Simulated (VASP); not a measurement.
Here is a VASP 6.6.1 calculation.

File INCAR:

```
SYSTEM = Na3AsF6
ALGO = Normal
EDIFF = 1E-6
ENCUT = 520
GGA = PS
ISIF = 2
ISMEAR = 0
LASPH = .True.
LCHARG = .True.
LELF = .True.
LREAL = .False.
LVHAR = .True.
LWAVE = .False.
NBANDS = 45
NELM = 100
PREC = Accurate
SIGMA = 0.02
```

File KPOINTS:

```
k-points
0
Gamma
  6 6 6
  0 0 0
```

The input POSCAR:

```
Na3AsF6
1.0
    0.0000000000      4.2009058496      4.2009058496
    4.2009058496      0.0000000000      4.2009058496
    4.2009058496      4.2009058496      0.0000000000
Na As F
3 1 6
Direct
    0.7500000000      0.7500000000      0.7500000000
    0.2500000000      0.2500000000      0.2500000000
    0.5000000000      0.5000000000      0.5000000000
    0.0000000000      0.0000000000      0.0000000000
    0.7585811931      0.2414188069      0.2414188069
    0.2414188069      0.2414188069      0.7585811931
    0.2414188069      0.7585811931      0.7585811931
    0.2414188069      0.7585811931      0.2414188069
    0.7585811931      0.2414188069      0.7585811931
    0.7585811931      0.7585811931      0.2414188069
```

Potentials or basis: VASP PAW PBE potentials, release 64 (Na_pv, As, F).

The run is started by

```bash
$ cat potpaw_PBE.64/Na_pv/POTCAR potpaw_PBE.64/As/POTCAR potpaw_PBE.64/F/POTCAR > POTCAR
$ mpirun -np 1 vasp_std > vasp.out
```

**Question.** Predict the band gap on the k mesh.

**Answer.** 3.70 eV (least direct gap 4.20 eV).

**Question.** Estimate the pressure.

**Answer.** -0.1 GPa.

**Question.** What does it give for the largest force?

**Answer.** 0.010 eV/Å.

Forces in eV/Å, atoms in the order of the input:
```
Na   0.000  0.000  0.000
Na   0.000  0.000  0.000
Na   0.000  0.000  0.000
As   0.000  0.000  0.000
F    0.010  0.000  0.000
F    0.000  0.000  0.010
F   -0.010  0.000  0.000
F    0.000  0.010  0.000
F    0.000 -0.010  0.000
F    0.000  0.000 -0.010
```

Caveat: the PAW data sets were made with another functional, which shifts forces and pressure a little. A k mesh can miss the band edges.

The PBEsol single point behind this (10 atoms in its input) took 1.9 min (wall time) on one MPI rank of AMD EPYC 9R45 (Zen 5). The host was shared with other jobs, which can slow a run.
